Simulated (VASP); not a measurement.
Set up this calculation in VASP 6.6.1, as the native input.

```
Task                   : single point
Functional             : r2SCAN
Potentials or basis    : VASP PAW PBE potentials, release 64 (Lu, Al)
Cutoff                 : 520 eV
k mesh                 : 6 × 6 × 6
Occupations            : methfessel-paxton, width 0.1 eV
Spin                   : no spin polarisation
Dipole correction      : no
Further INCAR settings : ALGO = Normal; EDIFF = 1e-07; NBANDS = 47
```

Crystal: Lu3Al.

```
Lu Al
1.0
     4.62655    0.00000    0.00000
     0.00000    4.62655    0.00000
     0.00000    0.00000    4.62655
Lu Al
3 1
Direct
  0.00000 0.50000 0.50000
  0.50000 0.00000 0.50000
  0.50000 0.50000 0.00000
  0.00000 0.00000 0.00000
```

These files were run (other wordings do the same):

POSCAR

```
Lu3Al
1.0
    4.6265500000      0.0000000000      0.0000000000
    0.0000000000      4.6265500000      0.0000000000
    0.0000000000      0.0000000000      4.6265500000
Lu Al
3 1
Direct
    0.0000000000      0.5000000000      0.5000000000
    0.5000000000      0.0000000000      0.5000000000
    0.5000000000      0.5000000000      0.0000000000
    0.0000000000      0.0000000000      0.0000000000
```

INCAR.step1

```
SYSTEM = Lu3Al
PREC = Accurate ; ENCUT = 520
ISMEAR = 1 ; SIGMA = 0.1
LREAL = .False. ; LASPH = .True.
NELM = 100 ; NBANDS = 47
GGA = PE ; ALGO = Normal
EDIFF = 1E-4 ; LWAVE = .True.
LCHARG = .False.
```

INCAR.step2

```
SYSTEM = Lu3Al
PREC = Accurate ; ENCUT = 520
EDIFF = 1E-7 ; ISMEAR = 1
SIGMA = 0.1 ; LREAL = .False.
LASPH = .True. ; NELM = 100
ALGO = Normal ; ISIF = 2
LWAVE = .False. ; LCHARG = .True.
METAGGA = R2SCAN ; LMIXTAU = .True.
LELF = .True. ; LVHAR = .True.
NBANDS = 47 ; ISTART = 1
```

KPOINTS

```
regular mesh
0
Gamma
  6 6 6
  0 0 0
```

Potentials or basis: VASP PAW PBE potentials, release 64 (Lu, Al).

Launch:

```console
$ cat potpaw_PBE.64/Lu/POTCAR potpaw_PBE.64/Al/POTCAR > POTCAR
$ cp INCAR.step1 INCAR
$ mpirun -np 1 vasp_std > vasp.out
$ cp INCAR.step2 INCAR
$ mpirun -np 1 vasp_std > vasp.out
```

Results of the run:

```yaml
Pressure: -0.1 GPa
Band_gap_on_the_k_mesh: zero (bands 39 and 40 overlap by 1.59 eV)
```

Caveat: the PAW data sets were made with another functional, which shifts forces and pressure a little; spin-orbit coupling is left out, which moves the levels of the heavy elements.

Wall time 3.1 min on 1 thread of Intel(R) Xeon(R) 6975P-C (Granite Rapids), with other jobs on the host, peak memory 0.26 GiB.
